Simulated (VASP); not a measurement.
# NaGa3 (Pm-3m) in VASP: further runs

NaGa3 is run at these levels: r2SCAN; tasks: single point.

All numbers are computed with VASP 6.6.1; they aren't measurements. Logs are shortened: lines on timing, memory, paths and dates and some standing lists are left out, and cuts for length are marked.

## 1. The cell of the first run

Symmetry: Pm-3m, No. 221, cubic system. The conventional cell has a = 4.275 Å, b = 4.275 Å, c = 4.275 Å, α = 90.00°, β = 90.00°, γ = 90.00°. Within 4.0 Å of Na (site symmetry m-3m) lie 12 Ga at 3.02 Å. Ga (site symmetry 4/mmm) has 4 Na at 3.02 Å and 8 Ga at 3.02 Å within 4.0 Å.

## 2. Single point, r2SCAN

POSCAR

```
NaGa3
1.0
    4.2753430000      0.0000000000      0.0000000000
    0.0000000000      4.2753430000      0.0000000000
    0.0000000000      0.0000000000      4.2753430000
Na Ga
1 3
Direct
    0.0000000000      0.0000000000      0.0000000000
    0.0000000000      0.5000000000      0.5000000000
    0.5000000000      0.0000000000      0.5000000000
    0.5000000000      0.5000000000      0.0000000000
```

INCAR.step1

```
SYSTEM = NaGa3
  PREC = Accurate
  ENCUT = 520
  ISMEAR = 0
  SIGMA = 0.1
  LREAL = .FALSE.
  LASPH = .TRUE.
  NELM = 100
  NBANDS = 31
  GGA = PE
  ALGO = Normal
  EDIFF = 1E-4
  LWAVE = .TRUE.
  LCHARG = .FALSE.
```

INCAR.step2

```
SYSTEM = NaGa3
  PREC = Accurate
  ENCUT = 520
  EDIFF = 1E-6
  ISMEAR = 0
  SIGMA = 0.1
  LREAL = .FALSE.
  LASPH = .TRUE.
  NELM = 100
  ALGO = Normal
  ISIF = 2
  LWAVE = .FALSE.
  LCHARG = .TRUE.
  METAGGA = R2SCAN
  LMIXTAU = .TRUE.
  LELF = .TRUE.
  LVHAR = .TRUE.
  NBANDS = 31
  ISTART = 1
```

KPOINTS

```
Automatic mesh
0
Gamma
  8 8 8
  0.5 0.5 0.5
```

Potentials or basis: VASP PAW PBE potentials, release 64 (Na_pv, Ga_d).

Started as:

```bash
$ cat potpaw_PBE.64/Na_pv/POTCAR potpaw_PBE.64/Ga_d/POTCAR > POTCAR
$ cp INCAR.step1 INCAR
$ mpirun -np 1 vasp_std > vasp.out
$ cp INCAR.step2 INCAR
$ mpirun -np 1 vasp_std > vasp.out
```

OUTCAR:

```text
SYSTEM = NaGa3
   PREC = Accurate
   ENCUT = 520
   EDIFF = 1E-6
   ISMEAR = 0
   LREAL = .FALSE.
   LASPH = .TRUE.
   NELM = 100
   ISIF = 2
   METAGGA = R2SCAN
   ISTART = 1

 ion  position               nearest neighbor table
   1  0.000  0.000  0.000-
   2  0.000  0.500  0.500-
   3  0.500  0.000  0.500-
   4  0.500  0.500  0.000-

  LATTYP: Found a simple cubic cell.
 ALAT       =     4.2753430000

  Lattice vectors:

 A1 = (   4.2753430000,   0.0000000000,   0.0000000000)
 A2 = (   0.0000000000,   4.2753430000,   0.0000000000)
 A3 = (   0.0000000000,   0.0000000000,   4.2753430000)

Analysis of symmetry for initial positions (statically):
=====================================================================
 Subroutine PRICEL returns:
 Original cell was already a primitive cell.

 Routine SETGRP: Setting up the symmetry group for a
 simple cubic supercell.

 Subroutine GETGRP returns: Found 48 space group operations
 (whereof 48 operations were pure point group operations)
 out of a pool of 48 trial point group operations.

The static configuration has the point symmetry O_h .

Analysis of symmetry for dynamics (positions and initial velocities):
=====================================================================
 Subroutine PRICEL returns:
 Original cell was already a primitive cell.

 Routine SETGRP: Setting up the symmetry group for a
 simple cubic supercell.

 Subroutine GETGRP returns: Found 48 space group operations
 (whereof 48 operations were pure point group operations)
 out of a pool of 48 trial point group operations.

The dynamic configuration has the point symmetry O_h .

 Subroutine INISYM returns: Found 48 space group operations
 (whereof 48 operations are pure point group operations),
 and found     1 'primitive' translations

----------------------------------------------------------------------------------------

                                     Primitive cell

  volume of cell :      78.1471

  direct lattice vectors                    reciprocal lattice vectors
     4.275343000  0.000000000  0.000000000     0.233899362  0.000000000  0.000000000
     0.000000000  4.275343000  0.000000000     0.000000000  0.233899362  0.000000000
     0.000000000  0.000000000  4.275343000     0.000000000  0.000000000  0.233899362

  length of vectors
     4.275343000  4.275343000  4.275343000     0.233899362  0.233899362  0.233899362

  position of ions in fractional coordinates (direct lattice)
     0.000000000  0.000000000  0.000000000
     0.000000000  0.500000000  0.500000000
     0.500000000  0.000000000  0.500000000
     0.500000000  0.500000000  0.000000000

  ion indices of the primitive-cell ions
   primitive index   ion index
                 1           1
                 2           2
                 3           3
                 4           4

----------------------------------------------------------------------------------------

 KPOINTS: Automatic mesh

Automatic generation of k-mesh.
 Grid dimensions read from file:
 generate k-points for:    8    8    8

 Generating k-lattice:

  Cartesian coordinates                     Fractional coordinates (reciprocal lattice)
     0.029237420  0.000000000  0.000000000     0.125000000  0.000000000  0.000000000
     0.000000000  0.029237420  0.000000000     0.000000000  0.125000000  0.000000000
     0.000000000  0.000000000  0.029237420     0.000000000  0.000000000  0.125000000

  Length of vectors
     0.029237420  0.029237420  0.029237420

  Shift w.r.t. Gamma in fractional coordinates (k-lattice)
     0.500000000  0.500000000  0.500000000

 Subroutine IBZKPT returns following result:
 ===========================================

 Found     20 irreducible k-points:

 Following reciprocal coordinates:
            Coordinates               Weight
  0.062500  0.062500  0.062500      8.000000
  0.187500  0.062500  0.062500     24.000000
  0.312500  0.062500  0.062500     24.000000
  0.437500  0.062500  0.062500     24.000000
  0.187500  0.187500  0.062500     24.000000
  0.312500  0.187500  0.062500     48.000000
[... 12 lines left out ...]
  0.437500  0.437500  0.312500     24.000000
  0.437500  0.437500  0.437500      8.000000
   k-points           NKPTS =     20   k-points in BZ     NKDIM =     20   number of bands    NBANDS=     31
   number of dos      NEDOS =    301   number of ions     NIONS =      4
   total plane-waves  NPLWV =  32768
   dimension x,y,z NGX =    32 NGY =   32 NGZ =   32
   dimension x,y,z NGXF=    64 NGYF=   64 NGZF=   64
   ions per type =               1   3
   NGX,Y,Z   is equivalent  to a cutoff of  12.44, 12.44, 12.44 a.u.
   NGXF,Y,Z  is equivalent  to a cutoff of  24.89, 24.89, 24.89 a.u.
 SYSTEM =  NaGa3
   PREC   = accura    normal or accurate (medium, high low for compatibility)
   ISTART =      1    job   : 0-new  1-cont  2-samecut
   ICHARG =      0    charge: 1-file 2-atom 10-const
   ISPIN  =      1    spin polarized calculation?
   LNONCOLLINEAR =      F non collinear calculations
   LSORBIT =      F    spin-orbit coupling
   LASPH  =      T    aspherical Exc in radial PAW
   ENCUT  =  520.0 eV  38.22 Ry    6.18 a.u.   7.95  7.95  7.95*2*pi/ulx,y,z
   NELM   =    100;   NELMIN=  2; NELMDL=  0     # of ELM steps
   EDIFF  = 0.1E-05   stopping-criterion for ELM
   LREAL  =      F    real-space projection
   EDIFFG = 0.1E-04   stopping-criterion for IOM
   NSW    =      0    number of steps for IOM
   IBRION =     -1    ionic relax: 0-MD 1-quasi-New 2-CG
   NFREE  =      0    steps in history (QN), initial steepest desc. (CG)
   ISIF   =      2    stress and relaxation
   ISYM   =      2    0-nonsym 1-usesym 2-fastsym
   POTIM  = 0.5000    time-step for ionic-motion
   TEBEG  =    0.0;   TEEND  =   0.0 temperature during run
   PSTRESS=    0.0 pullay stress
   NELECT =      46.0000    total number of electrons
   NUPDOWN=      -1.0000    fix difference up-down
   EMIN   =  10.00;   EMAX   =-10.00  energy-range for DOS
   EFERMI =   0.00;   METHOD = LEGACY
   ISMEAR =     0;   SIGMA  =   0.10  broadening in eV -4-tet -1-fermi 0-gaus
   EFERMI_NEDOS =   21; number of points for ismear=-14 and -15
   IALGO  =     38    algorithm
   IMIX   =      4    mixing-type and parameters
     AMIX     =   0.40;   BMIX     =  1.00
     AMIX_MAG =   1.60;   BMIX_MAG =  1.00
  volume/ion in A,a.u.               =      19.54       131.84
  Fermi-wavevector in a.u.,A,eV,Ry     =   1.372007  2.592718 25.611668  1.882405
  Thomas-Fermi vector in A             =   2.497653
   LORBIT       =      0    0 simple, 1 ext, 2 COOP (PROOUT), +10 PAW based schemes
   METAGGA = R2SCAN    functional components
   LHFCALC =     F    Hartree Fock is set to
   AEXX    =    0.0000 exact exchange contribution
   IVDW    =     0    specifies the selected vdW correction
   LEPSILON=     F    determine dielectric tensor
   LRPA    =     F    only Hartree local field effects (RPA)
 non-spin polarized calculation
 Gauss-broadening in eV      SIGMA  =   0.10
  energy-cutoff  :      520.00
  volume of cell :       78.15
 maximum number of plane-waves:      2118
 NGX is ok and might be reduce to    32
   NGX = 15   NGY = 15   NGZ = 15

 number of electron      45.9999971 magnetization

 Free energy of the ion-electron system (eV)
  ---------------------------------------------------
  ext. energy  EPLUGINS =         0.00000000
  ---------------------------------------------------
  free energy    TOTEN  =       -37.79787951 eV

  energy without entropy =      -37.78004930  energy(sigma->0) =      -37.78896441

 E-fermi :   4.2468     XC(G=0): -11.2077

 val. band max:        4.2032747661   @ k =   0.3125   0.0625   0.0625
 cond. band min:       4.2517662124   @ k =   0.4375   0.1875   0.1875
 fundamental gap:      0.0484914463
 Fermi energy:         4.2467708720

 k-point     1 :       0.0625    0.0625    0.0625
  band No.  band energies     occupation
      1     -20.8099      2.00000
      2     -20.8098      2.00000
      3     -20.8098      2.00000
      4     -11.1840      2.00000
      5     -11.1806      2.00000
      6     -11.1806      2.00000
[... 23 lines left out ...]
     30      12.0685      0.00000
     31      12.0685      0.00000

 k-point     2 :       0.1875    0.0625    0.0625
  band No.  band energies     occupation
      1     -20.8121      2.00000
      2     -20.8097      2.00000
      3     -20.8097      2.00000
      4     -11.1781      2.00000
      5     -11.1633      2.00000
      6     -11.1607      2.00000
[... 23 lines left out ...]
     30      11.2818      0.00000
     31      11.7089      0.00000

 k-point     3 :       0.3125    0.0625    0.0625
  band No.  band energies     occupation
      1     -20.8153      2.00000
      2     -20.8096      2.00000
      3     -20.8095      2.00000
      4     -11.1703      2.00000
      5     -11.1324      2.00000
      6     -11.1234      2.00000
[... 23 lines left out ...]
     30      11.1442      0.00000
     31      11.7447      0.00000

 k-point     4 :       0.4375    0.0625    0.0625
  band No.  band energies     occupation
      1     -20.8175      2.00000
      2     -20.8095      2.00000
      3     -20.8094      2.00000
      4     -11.1645      2.00000
      5     -11.1095      2.00000
      6     -11.0775      2.00000
[... 23 lines left out ...]
     30      11.8972      0.00000
     31      13.5030      0.00000

 k-point     5 :       0.1875    0.1875    0.0625
  band No.  band energies     occupation
      1     -20.8121      2.00000
      2     -20.8116      2.00000
      3     -20.8096      2.00000
      4     -11.1674      2.00000
      5     -11.1530      2.00000
      6     -11.1489      2.00000
[... 23 lines left out ...]
     30      11.1306      0.00000
     31      12.0733      0.00000
[... 406 lines left out ...]
     30      13.4325      0.00000
     31      13.4326      0.00000

 k-point    18 :       0.4375    0.3125    0.3125
  band No.  band energies     occupation
      1     -20.8157      2.00000
      2     -20.8137      2.00000
      3     -20.8132      2.00000
      4     -11.1297      2.00000
      5     -11.1093      2.00000
      6     -11.0987      2.00000
[... 23 lines left out ...]
     30      13.0266      0.00000
     31      13.3854      0.00000

 k-point    19 :       0.4375    0.4375    0.3125
  band No.  band energies     occupation
      1     -20.8153      2.00000
      2     -20.8152      2.00000
      3     -20.8132      2.00000
      4     -11.1236      2.00000
      5     -11.1145      2.00000
      6     -11.1053      2.00000
[... 23 lines left out ...]
     30      13.5468      0.00000
     31      14.1572      0.00000

 k-point    20 :       0.4375    0.4375    0.4375
  band No.  band energies     occupation
      1     -20.8149      2.00000
      2     -20.8148      2.00000
      3     -20.8148      2.00000
      4     -11.1297      2.00000
      5     -11.1233      2.00000
      6     -11.1155      2.00000
[... 23 lines left out ...]
     30      14.3966      0.00000
     31      14.3966      0.00000

------------------------ aborting loop because EDIFF is reached ----------------------------------------

  FORCE on cell =-STRESS in cart. coord.  units (eV):
  Direction    XX          YY          ZZ          XY          YZ          ZX
  --------------------------------------------------------------------------------------
  -------------------------------------------------------------------------------------
  Total       -1.0139997     -1.0139997     -1.0139997      0.0000000      0.0000000      0.0000000
  in kB      -20.7890920    -20.7890920    -20.7890920      0.0000000      0.0000000      0.0000000
  external PRESSURE =     -20.7890920 kB  Pullay stress =       0.0000000 kB

 VOLUME and BASIS-vectors are now :
 -----------------------------------------------------------------------------
  energy-cutoff  :      520.00
  volume of cell :       78.15
      direct lattice vectors                 reciprocal lattice vectors
     4.275343000  0.000000000  0.000000000     0.233899362  0.000000000  0.000000000
     0.000000000  4.275343000  0.000000000     0.000000000  0.233899362  0.000000000
     0.000000000  0.000000000  4.275343000     0.000000000  0.000000000  0.233899362

 POSITION                                       TOTAL-FORCE (eV/Angst)
 -----------------------------------------------------------------------------------
      0.00000      0.00000      0.00000         0.000000      0.000000      0.000000
      0.00000      2.13767      2.13767         0.000000      0.000000      0.000000
      2.13767      0.00000      2.13767         0.000000      0.000000      0.000000
      2.13767      2.13767      0.00000         0.000000      0.000000      0.000000
 -----------------------------------------------------------------------------------
    total drift:                                0.000000     -0.000000     -0.000000

  FREE ENERGIE OF THE ION-ELECTRON SYSTEM (eV)
  ---------------------------------------------------
  free  energy   TOTEN  =       -37.7978795121 eV

  energy  without entropy=      -37.7800493002  energy(sigma->0) =      -37.78896441
```

It took 68 s on 1 thread of AMD EPYC 9R45 (Zen 5), shared host; peak memory 0.17 GiB.

Results:

```yaml
Free_energy: -37.7979 eV
Pressure: -2.1 GPa
Band_gap_on_the_k_mesh: zero (bands 23 and 24 overlap by 3.81 eV)
```

Caveat: the PAW data sets were made with another functional, which shifts forces and pressure a little.

## 3. Single point, r2SCAN

POSCAR is that of step 2.

INCAR.step1, as its differences from that of step 2:

```diff
@@ -7,3 +7,3 @@
   LASPH = .TRUE.
-  NELM = 100
+  NELM = 60
   NBANDS = 31
```

INCAR.step2

```
SYSTEM = NaGa3
  PREC = Accurate
  ENCUT = 520
  EDIFF = 1E-6
  ISMEAR = 0
  SIGMA = 0.1
  LREAL = .FALSE.
  LASPH = .TRUE.
  NELM = 60
  ALGO = Normal
  ISIF = 2
  LWAVE = .FALSE.
  LCHARG = .FALSE.
  METAGGA = R2SCAN
  LMIXTAU = .TRUE.
  NBANDS = 31
  ISTART = 1
```

KPOINTS

```
regular mesh
0
G
  10 10 10
  0 0 0
```

Potentials or basis: VASP PAW PBE potentials, release 64 (Na_pv, Ga_d).

Started as:

```bash
$ cat potpaw_PBE.64/Na_pv/POTCAR potpaw_PBE.64/Ga_d/POTCAR > POTCAR
$ cp INCAR.step1 INCAR
$ mpirun -np 1 vasp_std > vasp.out
$ cp INCAR.step2 INCAR
$ mpirun -np 1 vasp_std > vasp.out
```

Wall time 2.9 min (1 thread of AMD EPYC 9R45 (Zen 5), shared host); peak memory 0.23 GiB.

The run converged. Its results:

| Quantity | Value |
| --- | --- |
| Free energy | -37.8304 eV |
| Pressure | -2.0 GPa |
| Band gap on the k mesh | zero (bands 23 and 24 overlap by 4.75 eV) |

Levels at points of the mesh, in eV from the Fermi level:
| k point | band 21 | band 22 | band 23 | band 24 | band 25 | band 26 |
| --- | --- | --- | --- | --- | --- | --- |
| (0.00, 0.00, 0.00) | -2.31 | -1.57 | -1.57 | -1.57 | 3.74 | 5.25 |
| (0.50, 0.00, 0.00) | -1.42 | -0.13 | -0.13 | 1.70 | 1.75 | 1.75 |
| (0.50, 0.50, 0.00) | -6.24 | -3.23 | 2.19 | 2.22 | 2.23 | 2.23 |
| (0.50, 0.50, 0.50) | -5.06 | -3.88 | -2.57 | -2.57 | -2.57 | 3.05 |

Caveat: the PAW data sets were made with another functional, which shifts forces and pressure a little.

The gap in the log of VASP goes by the Fermi energy; the results here count the filled bands.